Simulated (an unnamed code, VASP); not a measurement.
# Cr2CuSe4: VASP beside the unnamed code

One calculation is typed for both programs; each brings its own data sets and cutoff. How far apart do they land?

Calculated with the unnamed code; plane waves, with VASP 6.6.1 beside it; single point at PBE, DFT+U.

In doubt: warnings of the run leave room for a lower electronic state, so energies may not be the lowest and differences between runs may mislead.

## 1. Set-up

Symmetry: Fd-3m, No. 227, cubic system. Conventional cell: a = 10.337 Å, b = 10.337 Å, c = 10.337 Å, α = 90.00°, β = 90.00°, γ = 90.00°. Nearest to Cr lie 6 Se at 2.51 Å. Nearest to Cu lie 4 Se at 2.37 Å. Nearest to Se lie 1 Cu at 2.37 Å and 3 Cr at 2.51 Å. Farther neighbours and most contacts between anions are not listed.

As a file:

```xyz
14
Lattice="0.0000 5.1685 5.1685 5.1685 0.0000 5.1685 5.1685 5.1685 0.0000" Properties=species:S:1:pos:R:3 pbc="T T T"
Cr    1.2921    1.2921    1.2921
Cr    1.2921    3.8764    3.8764
Cr    3.8764    3.8764    1.2921
Cr    3.8764    1.2921    3.8764
Cu    7.7527    7.7527    7.7527
Cu    5.1685    5.1685    5.1685
Se    9.1213    9.1213    9.1213
Se    3.8000    6.5370    6.5370
Se    6.3842    6.3842    9.1213
Se    6.5370    3.8000    6.5370
Se    9.1213    6.3842    6.3842
Se    3.8000    3.8000    3.8000
Se    6.3842    9.1213    6.3842
Se    6.5370    6.5370    3.8000
```

## 2. VASP: single point, PBE, DFT+U

With cell and atoms fixed, the geometry can't cause a difference; cores, projectors, grids and the points listed under the comparison can.

Lines of VASP's logs that name or quote its potential files are left out.

Contents of INCAR:

```
SYSTEM = Cr2CuSe4
PREC = Normal
ENCUT = 360
EDIFF = 1E-06
NELM = 150
ISMEAR = -1
SIGMA = 0.1
LREAL = .FALSE.
ALGO = Normal
GGA = PE
NBANDS = 81
ISPIN = 2
MAGMOM = 3 3 3 -3 1 -1 0 0 0 0 0 0 0 0
LDAU = .TRUE.
LDAUTYPE = 2
LDAUL = 2 2 -1
LDAUU = 3.5 6 0
LDAUJ = 0 0 0
LDAUPRINT = 1
LASPH = .TRUE.
LMAXMIX = 4
LORBIT = 11
LWAVE = .FALSE.
LCHARG = .FALSE.
KPAR = 4
AMIX = 0.2
BMIX = 1E-04
AMIX_MAG = 0.8
BMIX_MAG = 1E-04
```

Contents of POSCAR:

```
Cr2CuSe4
1.0
    0.0000000000      5.1685000000      5.1685000000
    5.1685000000      0.0000000000      5.1685000000
    5.1685000000      5.1685000000      0.0000000000
Cr Cu Se
4 2 8
Direct
    0.1250000000      0.1250000000      0.1250000000
    0.6250000000      0.1250000000      0.1250000000
    0.1250000000      0.1250000000      0.6250000000
    0.1250000000      0.6250000000      0.1250000000
    0.7500000000      0.7500000000      0.7500000000
    0.5000000000      0.5000000000      0.5000000000
    0.8823900000      0.8823900000      0.8823900000
    0.8971700000      0.3676100000      0.3676100000
    0.8823900000      0.8823900000      0.3528300000
    0.3676100000      0.8971700000      0.3676100000
    0.3528300000      0.8823900000      0.8823900000
    0.3676100000      0.3676100000      0.3676100000
    0.8823900000      0.3528300000      0.8823900000
    0.3676100000      0.3676100000      0.8971700000
```

Contents of KPOINTS:

```
Automatic mesh
0
Gamma
4 4 4
0 0 0
```

Potentials, in the order of the species: Cr_pv, Cu and Se (PBE family, release 64).

On the command line:

```bash
$ mpirun -np 4 vasp_std
```

Numbers of over 12 decimals in the logs are rounded to 6 here.

What it wrote:

```text
[banner, memory and clock lines left out]
running    4 mpi-ranks, on    1 nodes
 distrk:  each k-point on    1 cores,    4 groups
 distr:  one band on    1 cores,    1 groups

 POSCAR found type information on POSCAR CrCuSe
 POSCAR found :  3 types and      14 ions
 LDA part: xc-table for (Slater+PW92), standard interpolation
 POSCAR, INCAR and KPOINTS ok, starting setup
 FFT: planning ... GRIDC
 FFT: planning ... GRID_SOFT
 FFT: planning ... GRID
 WAVECAR not read
 entering main loop
       N       E                     dE             d eps       ncg     rms          rms(c)
DAV:   1     0.113645326514E+04    0.11365E+04   -0.45777E+04  4644   0.119E+03
DAV:   2     0.965246108127E+02   -0.10399E+04   -0.98485E+03  4252   0.370E+02
DAV:   3    -0.573898773823E+02   -0.15391E+03   -0.13788E+03  4920   0.146E+02
DAV:   4    -0.694097517352E+02   -0.12020E+02   -0.11833E+02  5520   0.435E+01
DAV:   5    -0.699833456734E+02   -0.57359E+00   -0.57217E+00  5632   0.992E+00    0.296E+01
DAV:   6    -0.679834851196E+02    0.19999E+01   -0.36719E+01  6028   0.394E+01    0.212E+01
DAV:   7    -0.666884417443E+02    0.12950E+01   -0.80774E+00  6309   0.515E+01    0.110E+01
DAV:   8    -0.672476449864E+02   -0.55920E+00   -0.16609E+00  6344   0.135E+01    0.834E+00
DAV:   9    -0.673106379093E+02   -0.62993E-01   -0.55668E-01  6444   0.766E+00    0.489E+00
DAV:  10    -0.673882827753E+02   -0.77645E-01   -0.17485E-01  6304   0.641E+00    0.254E+00
DAV:  11    -0.674134779841E+02   -0.25195E-01   -0.61840E-02  6085   0.263E+00    0.755E-01
DAV:  12    -0.674140143889E+02   -0.53640E-03   -0.15617E-02  6391   0.243E+00    0.306E-01
DAV:  13    -0.674150069996E+02   -0.99261E-03   -0.55428E-03  6671   0.964E-01    0.176E-01
DAV:  14    -0.674155160773E+02   -0.50908E-03   -0.15838E-03  6296   0.395E-01    0.106E-01
DAV:  15    -0.674157144296E+02   -0.19835E-03   -0.28846E-04  6086   0.175E-01    0.654E-02
DAV:  16    -0.674158193443E+02   -0.10491E-03   -0.12397E-04  6712   0.192E-01    0.295E-02
DAV:  17    -0.674158359266E+02   -0.16582E-04   -0.54138E-05  5975   0.444E-02    0.170E-02
DAV:  18    -0.674158332441E+02    0.26825E-05   -0.61279E-06  5424   0.303E-02    0.746E-03
DAV:  19    -0.674158343386E+02   -0.10945E-05   -0.13060E-06  2950   0.683E-03    0.422E-03
DAV:  20    -0.674158349801E+02   -0.64153E-06   -0.83796E-07  2776   0.477E-03
   1 F= -.67415835E+02 E0= -.67339131E+02  d E =-.153409E+00  mag=     5.4832
```

Parts of OUTCAR (step 2):

```text
ion  position               nearest neighbor table
   1  0.125  0.125  0.125-   8 2.51   9 2.51  10 2.51  11 2.51  13 2.51  14 2.51
   2  0.625  0.125  0.125-   7 2.51  12 2.51  10 2.51   9 2.51  13 2.51  14 2.51
   3  0.125  0.125  0.625-   7 2.51  12 2.51  10 2.51  11 2.51   8 2.51  13 2.51
   4  0.125  0.625  0.125-   7 2.51  12 2.51   9 2.51  11 2.51   8 2.51  14 2.51
   5  0.750  0.750  0.750-   7 2.37   9 2.37  11 2.37  13 2.37
   6  0.500  0.500  0.500-   8 2.37  10 2.37  12 2.37  14 2.37
   7  0.882  0.882  0.882-   5 2.37   3 2.51   4 2.51   2 2.51
   8  0.897  0.368  0.368-   6 2.37   1 2.51   4 2.51   3 2.51
   9  0.882  0.882  0.353-   5 2.37   1 2.51   4 2.51   2 2.51
  10  0.368  0.897  0.368-   6 2.37   1 2.51   3 2.51   2 2.51
  11  0.353  0.882  0.882-   5 2.37   1 2.51   4 2.51   3 2.51
  12  0.368  0.368  0.368-   6 2.37   3 2.51   4 2.51   2 2.51
  13  0.882  0.353  0.882-   5 2.37   1 2.51   3 2.51   2 2.51
  14  0.368  0.368  0.897-   6 2.37   1 2.51   4 2.51   2 2.51

  LATTYP: Found a face centered cubic cell.
 ALAT       =    10.3370000000

 Subroutine GETGRP returns: Found 48 space group operations
 (whereof 24 operations were pure point group operations)

The static configuration has the point symmetry T_d .
 The point group associated with its full space group is O_h .

 Found     13 irreducible k-points:

   k-points           NKPTS =     13   k-points in BZ     NKDIM =     13   number of bands    NBANDS=     81

   dimension x,y,z NGX =    36 NGY =   36 NGZ =   36
   dimension x,y,z NGXF=    72 NGYF=   72 NGZF=   72

   ENCUT  =  360.0 eV  26.46 Ry    5.14 a.u.  11.31 11.31 11.31*2*pi/ulx,y,z

   NELECT =     118.0000    total number of electrons

 k-points in reciprocal lattice and weights: Automatic mesh
   0.00000000  0.00000000  0.00000000       0.016
   0.25000000  0.00000000  0.00000000       0.094
   0.00000000  0.25000000  0.00000000       0.031
   0.50000000  0.00000000  0.00000000       0.047
   0.00000000  0.50000000  0.00000000       0.016
   0.25000000  0.25000000  0.00000000       0.094
   0.50000000  0.25000000  0.00000000       0.094
   0.00000000  0.50000000  0.25000000       0.094
   0.25000000  0.00000000  0.50000000       0.188
  -0.25000000  0.25000000  0.00000000       0.094
   0.25000000  0.00000000 -0.25000000       0.094
   0.50000000  0.50000000  0.00000000       0.047
  -0.25000000  0.50000000  0.25000000       0.094

atom =   1  type =  1  l = 2

 onsite density matrix

spin component  1

  0.9027 -0.0016 -0.0089 -0.0006 -0.0007
 -0.0016  0.9027  0.0038 -0.0006 -0.0080
 -0.0089  0.0038  0.4489  0.0000 -0.0103
 -0.0006 -0.0006  0.0000  0.9038  0.0000
 -0.0007 -0.0080 -0.0103  0.0000  0.4370

spin component  2

  0.0323  0.0003 -0.0009  0.0007 -0.0002
  0.0003  0.0323  0.0002  0.0007 -0.0009
 -0.0009  0.0002  0.2023 -0.0006  0.0047
  0.0007  0.0007 -0.0006  0.0278 -0.0011
 -0.0002 -0.0009  0.0047 -0.0011  0.2077

 occupancies and eigenvectors

  o =  0.0276  v =  0.0000  0.0000  0.0000  0.0000  0.0000  0.1284  0.1284 -0.0028 -0.9833 -0.0049      0.0000  0.0000  0.0000  0.0000  0.0000  0.0000  0.0000  0.0000  0.0000  0.0000
  o =  0.0319  v =  0.0000  0.0000  0.0000  0.0000  0.0000  0.7071 -0.7071  0.0046  0.0000 -0.0026      0.0000  0.0000  0.0000  0.0000  0.0000  0.0000  0.0000  0.0000  0.0000  0.0000
  o =  0.0328  v =  0.0000  0.0000  0.0000  0.0000  0.0000 -0.6953 -0.6953 -0.0031 -0.1816 -0.0053      0.0000  0.0000  0.0000  0.0000  0.0000  0.0000  0.0000  0.0000  0.0000  0.0000
  o =  0.1996  v =  0.0000  0.0000  0.0000  0.0000  0.0000  0.0037 -0.0037 -0.8660 -0.0000  0.5000      0.0000  0.0000  0.0000  0.0000  0.0000  0.0000  0.0000  0.0000  0.0000  0.0000
  o =  0.2104  v =  0.0000  0.0000  0.0000  0.0000  0.0000 -0.0036 -0.0036  0.5000 -0.0067  0.8660      0.0000  0.0000  0.0000  0.0000  0.0000  0.0000  0.0000  0.0000  0.0000  0.0000
  o =  0.4309  v =  0.0107  0.0107  0.4999 -0.0001  0.8659  0.0000  0.0000  0.0000  0.0000  0.0000      0.0000  0.0000  0.0000  0.0000  0.0000  0.0000  0.0000  0.0000  0.0000  0.0000
  o =  0.4546  v = -0.0163  0.0163 -0.8658  0.0000  0.4999  0.0000  0.0000  0.0000  0.0000  0.0000      0.0000  0.0000  0.0000  0.0000  0.0000  0.0000  0.0000  0.0000  0.0000  0.0000
  o =  0.9010  v = -0.6777 -0.6777  0.0072 -0.2848  0.0125  0.0000  0.0000  0.0000  0.0000  0.0000      0.0000  0.0000  0.0000  0.0000  0.0000  0.0000  0.0000  0.0000  0.0000  0.0000
  o =  0.9041  v = -0.2014 -0.2014  0.0022  0.9586  0.0038  0.0000  0.0000  0.0000  0.0000  0.0000      0.0000  0.0000  0.0000  0.0000  0.0000  0.0000  0.0000  0.0000  0.0000  0.0000
  o =  0.9046  v = -0.7069  0.7069  0.0200 -0.0000 -0.0115  0.0000  0.0000  0.0000  0.0000  0.0000      0.0000  0.0000  0.0000  0.0000  0.0000  0.0000  0.0000  0.0000  0.0000  0.0000

atom =   2  type =  1  l = 2

 onsite density matrix

spin component  1

  0.9038  0.0006  0.0000 -0.0006 -0.0000
  0.0006  0.9027  0.0050  0.0016 -0.0073
  0.0000  0.0050  0.4310 -0.0050  0.0000
[...]
o =  0.9516  v =  0.0000  0.0000  0.0000  0.0000  0.0000 -0.2777  0.1389  0.9404 -0.1389 -0.0000      0.0000  0.0000  0.0000  0.0000  0.0000  0.0000  0.0000  0.0000  0.0000  0.0000

 average (electrostatic) potential at core
       1 -71.6362       2 -71.6362       3 -71.6362       4 -71.6835       5 -64.5855
       6 -64.5855       7 -53.3666       8 -53.3667       9 -53.3666      10 -53.3773
      11 -53.3666      12 -53.3667      13 -53.3773      14 -53.3667

 E-fermi :   4.4018

 spin component 1
 k-point     1 :       0.0000    0.0000    0.0000
  band No.  band energies     occupation
    ...
     56       3.0481      1.00000
     57       3.0498      1.00000
     58       3.0937      1.00000
     59       3.6532      0.99944
     60       3.6532      0.99944
     61       5.1268      0.00071
     62       5.1268      0.00071
     63       5.1303      0.00069
     64       6.6772      0.00000
     65       6.7672      0.00000
    ...

 k-point     2 :       0.2500    0.0000    0.0000
  band No.  band energies     occupation
    ...
     57       3.2664      0.99999
     58       3.3410      0.99998
     59       3.4405      0.99993
     60       3.6875      0.99921
     61       4.1490      0.92607
     62       4.9415      0.00451
     63       4.9809      0.00305
     64       6.3521      0.00000
     65       6.5780      0.00000
     66       6.5824      0.00000
    ...

 k-point     3 :       0.0000    0.2500    0.0000
  band No.  band energies     occupation
    ...
     57       3.1618      1.00000
     58       3.2365      0.99999
     59       3.7359      0.99872
     60       3.7359      0.99872
     61       4.1841      0.89812
     62       4.9143      0.00591
     63       4.9143      0.00591
     64       6.2907      0.00000
     65       6.6080      0.00000
     66       6.6080      0.00000
    ...

 k-point     4 :       0.5000    0.0000    0.0000
  band No.  band energies     occupation
    ...
     57       3.3017      0.99998
     58       3.3157      0.99998
     59       3.4243      0.99994
     60       3.8619      0.99550
     61       4.1685      0.91154
     62       4.4961      0.28018
     63       4.4962      0.28013
     64       6.0390      0.00000
     65       6.3800      0.00000
     66       6.5035      0.00000
    ...

 k-point     5 :       0.0000    0.5000    0.0000
  band No.  band energies     occupation
    ...
     57       3.3508      0.99997
     58       3.4212      0.99994
     59       3.4383      0.99993
     60       4.0405      0.97374
     61       4.0405      0.97372
     62       4.4872      0.29861
     63       4.4872      0.29858
     64       6.0427      0.00000
     65       6.2680      0.00000
     66       6.2680      0.00000
    ...

 k-point     6 :       0.2500    0.2500    0.0000
  band No.  band energies     occupation
    ...
     57       3.3075      0.99998
     58       3.3960      0.99996
     59       3.5440      0.99981
     60       3.5708      0.99975
     61       4.0601      0.96824
     62       4.8011      0.01811
     63       4.8291      0.01375
     64       6.0832      0.00000
     65       6.2398      0.00000
     66       6.2780      0.00000
    ...

  Total        8.7021078      8.7021078      8.7021078      0.3758805      0.3758805     -0.3758805
  in kB       50.4907107     50.4907107     50.4907107      2.1809052      2.1809052     -2.1809052
  external PRESSURE =      50.4907107 kB  Pullay stress =       0.0000000 kB

  energy-cutoff  :      360.00
  volume of cell :      276.14
      direct lattice vectors                 reciprocal lattice vectors
     0.000000000  5.168500000  5.168500000    -0.096739866  0.096739866  0.096739866
     5.168500000  0.000000000  5.168500000     0.096739866 -0.096739866  0.096739866
     5.168500000  5.168500000  0.000000000     0.096739866  0.096739866 -0.096739866

 POSITION                                       TOTAL-FORCE (eV/Angst)
 -----------------------------------------------------------------------------------
      1.29212      1.29212      1.29212        -0.000000     -0.000005     -0.000000
      1.29212      3.87638      3.87638        -0.000000      0.000000      0.000005
      3.87638      3.87638      1.29212         0.000005      0.000000     -0.000000
      3.87638      1.29212      3.87638        -0.000004      0.000004     -0.000004
      7.75275      7.75275      7.75275         0.008810     -0.008810      0.008810
      5.16850      5.16850      5.16850        -0.008814      0.008814     -0.008814
      9.12127      9.12127      9.12127        -0.225113     -0.259009     -0.225113
      3.79998      6.53702      6.53702         0.225138     -0.225138     -0.259027
      6.38423      6.38423      9.12127         0.259009      0.225113     -0.225113
      6.53702      3.79998      6.53702        -0.176297      0.176297     -0.176297
      9.12127      6.38423      6.38423        -0.225113      0.225113      0.259009
      3.79998      3.79998      3.79998         0.225138      0.259027      0.225138
      6.38423      9.12127      6.38423         0.176267     -0.176267      0.176267
      6.53702      6.53702      3.79998        -0.259027     -0.225138      0.225138
 -----------------------------------------------------------------------------------
    total drift:                                0.000001     -0.000001      0.000001

  FREE ENERGIE OF THE ION-ELECTRON SYSTEM (eV)
  ---------------------------------------------------
  free  energy   TOTEN  =       -67.4158349801 eV

  energy  without entropy=      -67.2624261546  energy(sigma->0) =      -67.33913057

 total charge
# of ion       s       p       d       tot
------------------------------------------
    1        0.289   6.270   4.072  10.631
    2        0.289   6.270   4.072  10.631
    3        0.289   6.270   4.072  10.631
    4        0.289   6.271   4.067  10.627
    5        0.374   0.343   9.416  10.133
    6        0.374   0.343   9.416  10.133
    7        1.452   2.402   0.042   3.895
    8        1.452   2.402   0.042   3.895
    9        1.452   2.402   0.042   3.895
   10        1.452   2.400   0.042   3.894
   11        1.452   2.402   0.042   3.895
   12        1.452   2.402   0.042   3.895
   13        1.452   2.400   0.042   3.894
   14        1.452   2.402   0.042   3.895
--------------------------------------------------
tot         13.519  44.975  35.450  93.944

 magnetization (x)
# of ion       s       p       d       tot
------------------------------------------
    1        0.037   0.033   3.084   3.154
    2        0.037   0.033   3.084   3.154
    3        0.037   0.033   3.084   3.154
    4       -0.020  -0.030  -3.022  -3.072
    5        0.002  -0.002  -0.042  -0.041
    6        0.002  -0.002  -0.042  -0.041
    7       -0.003  -0.086   0.003  -0.086
    8       -0.003  -0.086   0.003  -0.086
    9       -0.003  -0.086   0.003  -0.086
   10       -0.008  -0.164   0.008  -0.164
   11       -0.003  -0.086   0.003  -0.086
   12       -0.003  -0.086   0.003  -0.086
   13       -0.008  -0.164   0.008  -0.164
   14       -0.003  -0.086   0.003  -0.086
--------------------------------------------------
tot          0.059  -0.778   6.180   5.461

[... 6 further parts left out ...]
```

The magnetic state follows from one typed start and may not be the lowest.

(Part 1 of 2 ends here.)

[Lines on the potential files, build, host, timing and source positions are cut from VASP's logs without a mark.]

[Logs are printed without paths, hosts, clocks, repeated set-up lines and the standing remarks that a program may print on its own settings, such as how far it seeks lower states.]

[Hosts, paths, dates, database ids (printed as entryN), source tags and the programs' standing remarks are cut or masked in the printed files.]
